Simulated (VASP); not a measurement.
# In3B under several levels and settings

How do the results for In3B move with the method? The steps: relaxation of the start cell, second relaxation, reference run, self-consistent run (PBE, cell strained, through ASE), full relaxation (PBE + D3 + SOC, through ASE), a single point (PBE + rVV10), changed input and a single point (LDA, through ASE). The cell is invented: it takes the structure of a Materials Project entry for In3Ga (space group 225 there), with some of its atoms replaced by other elements, volume scaled by an estimate. It may not be a known or stable phase. Left out of this account: 1 further run (self-consistent run: it ended without a result to show).

Method: PBE; plane waves and PAW (In_d, B), in the first sound run; inputs show where later runs differ, in VASP 6.6.1.

### 1. Starting point

Before any relaxation, the start is as follows. Symmetry: Fm-3m, No. 225, cubic system. Conventional cell: a = 6.992 Å, b = 6.992 Å, c = 6.992 Å, α = 90.00°, β = 90.00°, γ = 90.00°. In has 4 In at 3.03 Å and 4 B at 3.03 Å nearest. Nearest to In lie 8 In at 3.03 Å. Nearest to B lie 8 In at 3.03 Å. It derives from In3Ga. it takes the structure of a Materials Project entry for In3Ga (space group 225 there), with some of its atoms replaced by other elements, volume scaled by an estimate. Farther neighbours are not listed.

Structure file:

```cif
data_structure
_symmetry_space_group_name_H-M 'P 1'
_symmetry_Int_Tables_number 1
_cell_length_a 4.9443
_cell_length_b 4.9443
_cell_length_c 4.9443
_cell_angle_alpha 60.000
_cell_angle_beta 60.000
_cell_angle_gamma 60.000
_cell_volume 85.47
loop_
_atom_site_label
_atom_site_type_symbol
_atom_site_fract_x
_atom_site_fract_y
_atom_site_fract_z
_atom_site_occupancy
In1 In 0.25000 0.25000 0.25000 1
In2 In 0.75000 0.75000 0.75000 1
In3 In 0.50000 0.50000 0.50000 1
B4 B 0.00000 0.00000 0.00000 1
```

### 2. Relaxation of the start cell

Properties are meant for the cell that this level of theory prefers, so cell and atoms are relaxed first (ISIF = 3) until forces and stress are small; EDIFFG sets the threshold. PBE, the usual starting point, adds the gradient of the density.

File INCAR:

```
SYSTEM = In3B
PREC = Accurate
ENCUT = 420
EDIFF = 1E-06
NELM = 100
ISMEAR = -1
SIGMA = 0.05
LREAL = .FALSE.
ALGO = Normal
GGA = PE
LORBIT = 11
LWAVE = .FALSE.
LCHARG = .FALSE.
KPAR = 2
IBRION = 2
NSW = 60
ISIF = 3
EDIFFG = -0.01
```

File POSCAR:

```
In3B
1.0
    0.0000000000      3.4961550000      3.4961550000
    3.4961550000      0.0000000000      3.4961550000
    3.4961550000      3.4961550000      0.0000000000
In B
3 1
Direct
    0.2500000000      0.2500000000      0.2500000000
    0.7500000000      0.7500000000      0.7500000000
    0.5000000000      0.5000000000      0.5000000000
    0.0000000000      0.0000000000      0.0000000000
```

File KPOINTS:

```
Automatic mesh
0
Gamma
6 6 6
0 0 0
```

The projector-augmented-wave data sets are In_d and B (PBE family, release 64).

Started as:

```bash
> mpirun -np 2 vasp_std
```

What it wrote:

```text
[banner, memory and clock lines left out]
running    2 mpi-ranks, on    1 nodes
 distrk:  each k-point on    1 cores,    2 groups
 distr:  one band on    1 cores,    1 groups

 POSCAR found type information on POSCAR InB
 POSCAR found :  2 types and       4 ions
 LDA part: xc-table for (Slater+PW92), standard interpolation
 POSCAR, INCAR and KPOINTS ok, starting setup
 FFT: planning ... GRIDC
 FFT: planning ... GRID_SOFT
 FFT: planning ... GRID
 WAVECAR not read
 entering main loop
       N       E                     dE             d eps       ncg     rms          rms(c)
DAV:   1     0.336515661348E+03    0.33652E+03   -0.18967E+04   800   0.205E+03
DAV:   2     0.163811102283E+02   -0.32013E+03   -0.31802E+03   801   0.434E+02
DAV:   3    -0.103319443214E+02   -0.26713E+02   -0.26486E+02  1009   0.159E+02
DAV:   4    -0.110804263564E+02   -0.74848E+00   -0.74062E+00   982   0.292E+01
DAV:   5    -0.111054099827E+02   -0.24984E-01   -0.24963E-01  1216   0.437E+00    0.523E+00
DAV:   6    -0.108277695988E+02    0.27764E+00   -0.20460E+00  1109   0.101E+01    0.288E+00
DAV:   7    -0.108094714506E+02    0.18298E-01   -0.12665E-01  1020   0.383E+00    0.130E+00
DAV:   8    -0.108031314663E+02    0.63400E-02   -0.26743E-02   978   0.152E+00    0.266E-01
DAV:   9    -0.108022290374E+02    0.90243E-03   -0.47406E-03  1078   0.367E-01    0.835E-02
DAV:  10    -0.108022400299E+02   -0.10992E-04   -0.38376E-04   891   0.213E-01    0.369E-02
DAV:  11    -0.108022428251E+02   -0.27952E-05   -0.69397E-05  1143   0.579E-02    0.118E-02
DAV:  12    -0.108022415822E+02    0.12429E-05   -0.62035E-06   929   0.341E-02    0.492E-03
DAV:  13    -0.108022419162E+02   -0.33401E-06   -0.27497E-07   426   0.850E-03
   1 F= -.10802242E+02 E0= -.10790803E+02  d E =-.108022E+02
 curvature:   0.00 expect dE= 0.000E+00 dE for cont linesearch  0.000E+00
 trial: gam= 0.00000 g(F)=  0.107E-46 g(S)=  0.677E-01 ort = 0.000E+00 (trialstep = 0.100E+01)
 search vector abs. value=  0.677E-01
 bond charge predicted
       N       E                     dE             d eps       ncg     rms          rms(c)
DAV:   1    -0.119142932783E+02   -0.11121E+01   -0.31305E+01  1024   0.970E+01    0.593E+00
DAV:   2    -0.109899722770E+02    0.92432E+00   -0.21207E+00  1068   0.249E+01    0.244E+00
DAV:   3    -0.108433033128E+02    0.14667E+00   -0.53146E-01  1072   0.120E+01    0.558E-01
DAV:   4    -0.108390683106E+02    0.42350E-02   -0.12903E-02   967   0.175E+00    0.371E-01
DAV:   5    -0.108367932998E+02    0.22750E-02   -0.33179E-03  1010   0.452E-01    0.141E-01
DAV:   6    -0.108367519449E+02    0.41355E-04   -0.31025E-04  1008   0.109E-01    0.598E-02
DAV:   7    -0.108367623911E+02   -0.10446E-04   -0.28488E-05  1056   0.742E-02    0.954E-03
DAV:   8    -0.108367610869E+02    0.13042E-05   -0.33205E-06   651   0.344E-02    0.474E-03
DAV:   9    -0.108367607223E+02    0.36465E-06   -0.59442E-07   411   0.931E-03
   2 F= -.10836761E+02 E0= -.10825060E+02  d E =-.345188E-01
 trial-energy change:   -0.034519  1 .order   -0.035430   -0.067671   -0.003189
 step:   1.0543(harm=  1.0495)  dis= 0.00000  next Energy=   -10.836847 (dE=-0.346E-01)
 bond charge predicted
       N       E                     dE             d eps       ncg     rms          rms(c)
DAV:   1    -0.108400504261E+02   -0.32893E-02   -0.87812E-02  1000   0.483E+00    0.340E-01
DAV:   2    -0.108372674609E+02    0.27830E-02   -0.67843E-03  1067   0.141E+00    0.122E-01
DAV:   3    -0.108368637991E+02    0.40366E-03   -0.14448E-03  1072   0.617E-01    0.409E-02
DAV:   4    -0.108368472955E+02    0.16504E-04   -0.34039E-05   931   0.885E-02    0.293E-02
DAV:   5    -0.108368309565E+02    0.16339E-04   -0.15623E-05   706   0.247E-02    0.490E-03
DAV:   6    -0.108368304139E+02    0.54259E-06   -0.73309E-07   422   0.116E-02
   3 F= -.10836830E+02 E0= -.10825154E+02  d E =-.345885E-01
 curvature:  -0.52 expect dE=-0.215E-06 dE for cont linesearch -0.215E-06
 trial: gam=-0.00247 g(F)=  0.153E-47 g(S)=  0.414E-06 ort = 0.167E-03 (trialstep = 0.101E+01)
 search vector abs. value=  0.103E-09
 reached required accuracy - stopping structural energy minimisation
```

Run time: 29 s. Hardware: 2 MPI ranks of Intel Xeon Platinum 8259CL at 2.50GHz (Skylake/Cascade Lake), shared host; peak memory 0.4 GiB.

The logs omit lines about the potential files and the build; timing stands in the text.

Parts of OUTCAR (step 2):

```text
ion  position               nearest neighbor table
   1  0.250  0.250  0.250-   4 3.03   4 3.03   4 3.03   3 3.03   4 3.03   3 3.03   3 3.03   3 3.03
                             2 3.50   2 3.50   2 3.50   2 3.50   2 3.50   2 3.50
   2  0.750  0.750  0.750-   3 3.03   3 3.03   3 3.03   3 3.03   4 3.03   4 3.03   4 3.03   4 3.03
                             1 3.50   1 3.50   1 3.50   1 3.50   1 3.50   1 3.50
   3  0.500  0.500  0.500-   1 3.03   1 3.03   1 3.03   1 3.03   2 3.03   2 3.03   2 3.03   2 3.03

  LATTYP: Found a face centered cubic cell.
 ALAT       =     6.9923100000

 Subroutine GETGRP returns: Found 48 space group operations
 (whereof 48 operations were pure point group operations)

The static configuration has the point symmetry O_h .

 Found     16 irreducible k-points:

   k-points           NKPTS =     16   k-points in BZ     NKDIM =     16   number of bands    NBANDS=     25

   dimension x,y,z NGX =    36 NGY =   36 NGZ =   36
   dimension x,y,z NGXF=    72 NGYF=   72 NGZF=   72

   ENCUT  =  420.0 eV  30.87 Ry    5.56 a.u.   8.26  8.26  8.26*2*pi/ulx,y,z

   NELECT =      42.0000    total number of electrons

 k-points in reciprocal lattice and weights: Automatic mesh
   0.00000000  0.00000000  0.00000000       0.005
   0.16666667  0.00000000  0.00000000       0.037
   0.33333333  0.00000000  0.00000000       0.037
   0.50000000  0.00000000  0.00000000       0.019
   0.16666667  0.16666667  0.00000000       0.028
   0.33333333  0.16666667  0.00000000       0.111
   0.50000000  0.16666667  0.00000000       0.111
  -0.33333333  0.16666667  0.00000000       0.111
  -0.16666667  0.16666667  0.00000000       0.056
[...]
-0.33333333  0.33333333  0.16666667       0.111
  -0.33333333  0.50000000  0.16666667       0.056

 average (electrostatic) potential at core
       1 -94.3876       2 -94.3876       3 -94.5390       4 -27.3576

 E-fermi :   6.7203

 k-point     1 :       0.0000    0.0000    0.0000
  band No.  band energies     occupation
    ...
     17       3.5700      2.00000
     18       5.5422      2.00000
     19       6.6285      1.72492
     20       6.6285      1.72492
     21       6.6285      1.72492
     22       7.3737      0.00000
     23       7.3737      0.00000
     24       7.3737      0.00000
     25       8.2995      0.00000

 k-point     2 :       0.1667    0.0000    0.0000
  band No.  band energies     occupation
    ...
     18       4.4063      2.00000
     19       6.1586      1.99997
     20       6.1586      1.99997
     21       6.4939      1.97861
     22       6.7601      0.62154
     23       7.5228      0.00000
     24       7.5228      0.00000
     25       8.5887      0.00000

 k-point     3 :       0.3333    0.0000    0.0000
  band No.  band energies     occupation
    ...
     19       5.5444      2.00000
     20       5.8746      2.00000
     21       5.8746      2.00000
     22       6.7619      0.60581
     23       6.7619      0.60581
     24       7.9606      0.00000
     25      10.1043      0.00000

  Total        0.0033830      0.0033830      0.0033830      0.0000000      0.0000000     -0.0000000
  in kB        0.0602204      0.0602204      0.0602204      0.0000000      0.0000000     -0.0000000
  external PRESSURE =       0.0602204 kB  Pullay stress =       0.0000000 kB

  energy-cutoff  :      420.00
  volume of cell :       90.00
      direct lattice vectors                 reciprocal lattice vectors
     0.000000000  3.556953100  3.556953100    -0.140569748  0.140569748  0.140569748
     3.556953100  0.000000000  3.556953100     0.140569748 -0.140569748  0.140569748
     3.556953100  3.556953100 -0.000000000     0.140569748  0.140569748 -0.140569748

 POSITION                                       TOTAL-FORCE (eV/Angst)
 -----------------------------------------------------------------------------------
      1.77848      1.77848      1.77848        -0.000000     -0.000000     -0.000000
      5.33543      5.33543      5.33543         0.000000      0.000000      0.000000
      3.55695      3.55695      3.55695         0.000000     -0.000000      0.000000
      0.00000      0.00000      0.00000         0.000000     -0.000000      0.000000
 -----------------------------------------------------------------------------------
    total drift:                                0.000000      0.000000      0.000000

  FREE ENERGIE OF THE ION-ELECTRON SYSTEM (eV)
  ---------------------------------------------------
  free  energy   TOTEN  =       -10.8368304139 eV

  energy  without entropy=      -10.8134769021  energy(sigma->0) =      -10.82515366

 reached required accuracy - stopping structural energy minimisation

 total charge
# of ion       s       p       d       tot
------------------------------------------
    1        0.987   0.483   9.858  11.328
    2        0.987   0.483   9.858  11.328
    3        1.003   0.541   9.857  11.401
    4        0.853   0.542   0.000   1.395
--------------------------------------------------
tot          3.831   2.048  29.573  35.452

[... 3 further parts left out ...]
```

The k-mesh is coarse for a metal. The run keeps the 48 symmetry operations of its start, so it cannot find a distortion of lower symmetry.

Step by step:

| step | energy less that of the first step (eV) | largest force (eV/Å) | pressure (GPa) | volume (Å³) |
| --- | --- | --- | --- | --- |
| 1 | 0.0000 | 0.0000 | 2.56 | 85.47 |
| 2 | -0.0345 | 0.0000 | 0.12 | 89.77 |
| 3 | -0.0346 | 0.0000 | 0.01 | 90.00 |

```csv
"conventional cell, symmetrised",before,after,change
a (Å),6.992,7.114,+1.7 %
b (Å),6.992,7.114,+1.7 %
c (Å),6.992,7.114,+1.7 %
volume (Å³/atom),21.37,22.50,+5.3 %
```

Final coordinates:

```xyz
4
Lattice="0.0000 3.5570 3.5570 3.5570 0.0000 3.5570 3.5570 3.5570 0.0000" Properties=species:S:1:pos:R:3 pbc="T T T"
In    1.7785    1.7785    1.7785
In    5.3354    5.3354    5.3354
In    3.5570    3.5570    3.5570
B     0.0000    0.0000    0.0000
```

Numbers from this step:

| Property | Result |
| --- | --- |
| electrons | 42 |
| bands | 25 |
| irreducible k-points | 16 |
| symmetry operations | 48 |
| free energy (TOTEN) | -10.84 eV |
| energy at zero smearing | -10.83 eV |
| Fermi energy | 6.720 eV |
| pressure | 0.006022 GPa |
| metallic | yes |
| SCF cycles over all ionic steps | 28 |

It ends with forces that vanish by symmetry and a pressure of 0.01 GPa.

### 3. Second relaxation

A relaxation keeps the plane waves of the cell it began with, so it is repeated from the new cell, on a basis made for it.

INCAR is that of step 2.

File POSCAR:

```
In3B
1.0
    0.0000000000      3.5569531003      3.5569531003
    3.5569531003      0.0000000000      3.5569531003
    3.5569531003      3.5569531003      0.0000000000
In B
3 1
Direct
    0.2500000000      0.2500000000      0.2500000000
    0.7500000000      0.7500000000      0.7500000000
    0.5000000000      0.5000000000      0.5000000000
    0.0000000000      0.0000000000      0.0000000000
```

KPOINTS is that of step 2.

Started as:

```bash
> mpirun -np 2 vasp_std
```

What it wrote:

```text
[... set-up lines as in an earlier step ...]
 entering main loop
       N       E                     dE             d eps       ncg     rms          rms(c)
DAV:   1     0.338785502036E+03    0.33879E+03   -0.18804E+04   800   0.200E+03
DAV:   2     0.176947344191E+02   -0.32109E+03   -0.31865E+03   800   0.438E+02
DAV:   3    -0.102534618903E+02   -0.27948E+02   -0.27739E+02  1028   0.160E+02
DAV:   4    -0.110776507447E+02   -0.82419E+00   -0.82144E+00   972   0.308E+01
DAV:   5    -0.111045410708E+02   -0.26890E-01   -0.26888E-01  1208   0.459E+00    0.474E+00
DAV:   6    -0.108600189321E+02    0.24452E+00   -0.18607E+00  1110   0.941E+00    0.258E+00
DAV:   7    -0.108441200752E+02    0.15899E-01   -0.11680E-01   966   0.379E+00    0.117E+00
DAV:   8    -0.108388463042E+02    0.52738E-02   -0.24917E-02  1005   0.147E+00    0.253E-01
DAV:   9    -0.108380733224E+02    0.77298E-03   -0.42462E-03  1214   0.376E-01    0.783E-02
DAV:  10    -0.108380919548E+02   -0.18632E-04   -0.36977E-04   868   0.211E-01    0.353E-02
DAV:  11    -0.108380951942E+02   -0.32394E-05   -0.55372E-05   967   0.350E-02    0.141E-02
DAV:  12    -0.108380952079E+02   -0.13665E-07   -0.47403E-06   834   0.268E-02
   1 F= -.10838095E+02 E0= -.10826419E+02  d E =-.108381E+02
 curvature:   0.00 expect dE= 0.000E+00 dE for cont linesearch  0.000E+00
 trial: gam= 0.00000 g(F)=  0.499E-48 g(S)=  0.650E-05 ort = 0.000E+00 (trialstep = 0.100E+01)
 search vector abs. value=  0.650E-05
 reached required accuracy - stopping structural energy minimisation
```

Wall time 12 s (2 MPI ranks); peak memory 0.4 GiB.

Parts of OUTCAR (step 3):

```text
  LATTYP: Found a face centered cubic cell.
 ALAT       =     7.1139062006

The static configuration has the point symmetry O_h .

 Found     16 irreducible k-points:

   ENCUT  =  420.0 eV  30.87 Ry    5.56 a.u.   8.41  8.41  8.41*2*pi/ulx,y,z

   NELECT =      42.0000    total number of electrons

 E-fermi :   6.7203

 k-point     1 :       0.0000    0.0000    0.0000
  band No.  band energies     occupation
    ...
     17       3.5699      2.00000
     18       5.5424      2.00000
     19       6.6284      1.72525
     20       6.6284      1.72525
     21       6.6284      1.72525
     22       7.3738      0.00000
     23       7.3738      0.00000
     24       7.3738      0.00000
     25       8.2999      0.00000

 k-point     2 :       0.1667    0.0000    0.0000
  band No.  band energies     occupation
    ...
     18       4.4064      2.00000
     19       6.1586      1.99997
     20       6.1586      1.99997
     21       6.4940      1.97858
     22       6.7601      0.62150
     23       7.5228      0.00000
     24       7.5228      0.00000
     25       8.5888      0.00000

  Total        0.0134002      0.0134002      0.0134002      0.0000000      0.0000000      0.0000000
  in kB        0.2385384      0.2385384      0.2385384      0.0000000      0.0000000      0.0000000
  external PRESSURE =       0.2385384 kB  Pullay stress =       0.0000000 kB

  energy-cutoff  :      420.00
  volume of cell :       90.00
      direct lattice vectors                 reciprocal lattice vectors
     0.000000000  3.556953100  3.556953100    -0.140569748  0.140569748  0.140569748
     3.556953100  0.000000000  3.556953100     0.140569748 -0.140569748  0.140569748
     3.556953100  3.556953100  0.000000000     0.140569748  0.140569748 -0.140569748

 POSITION                                       TOTAL-FORCE (eV/Angst)
 -----------------------------------------------------------------------------------
      1.77848      1.77848      1.77848        -0.000000     -0.000000     -0.000000
      5.33543      5.33543      5.33543         0.000000      0.000000      0.000000
      3.55695      3.55695      3.55695         0.000000      0.000000      0.000000
      0.00000      0.00000      0.00000         0.000000      0.000000      0.000000
 -----------------------------------------------------------------------------------
    total drift:                                0.000000      0.000000      0.000000

  FREE ENERGIE OF THE ION-ELECTRON SYSTEM (eV)
  ---------------------------------------------------
  free  energy   TOTEN  =       -10.8380952079 eV

  energy  without entropy=      -10.8147421902  energy(sigma->0) =      -10.82641870

[... 6 parts as in an earlier step ...]

[... 6 further parts left out ...]
```

Little changed from the start: no atom moved by 0.005 Å and no cell edge by 0.1 %.

Numbers from this step:

- pressure: 0.02385 GPa
- SCF cycles over all ionic steps: 12

It ends with forces that vanish by symmetry and a pressure of 0.02 GPa. The volume moved by under 0.01 %: the run met its threshold at the first step.

(Continued in part 2 of 4.)

[Lines on the potential files, build, host, timing and source positions are cut from VASP's logs without a mark.]

[Logs are printed without paths, hosts, clocks, repeated set-up lines and the standing remarks that a program may print on its own settings, such as how far it seeks lower states.]

[Hosts, paths, dates, database ids (printed as entryN), source tags and the programs' standing remarks are cut or masked in the printed files.]

[A measured line is paired with the nearest computed mode of its activity, which favours agreement.]

[In band tables of VASP the shares of atoms and orbitals are scaled to a sum of 1 inside the atoms' spheres.]
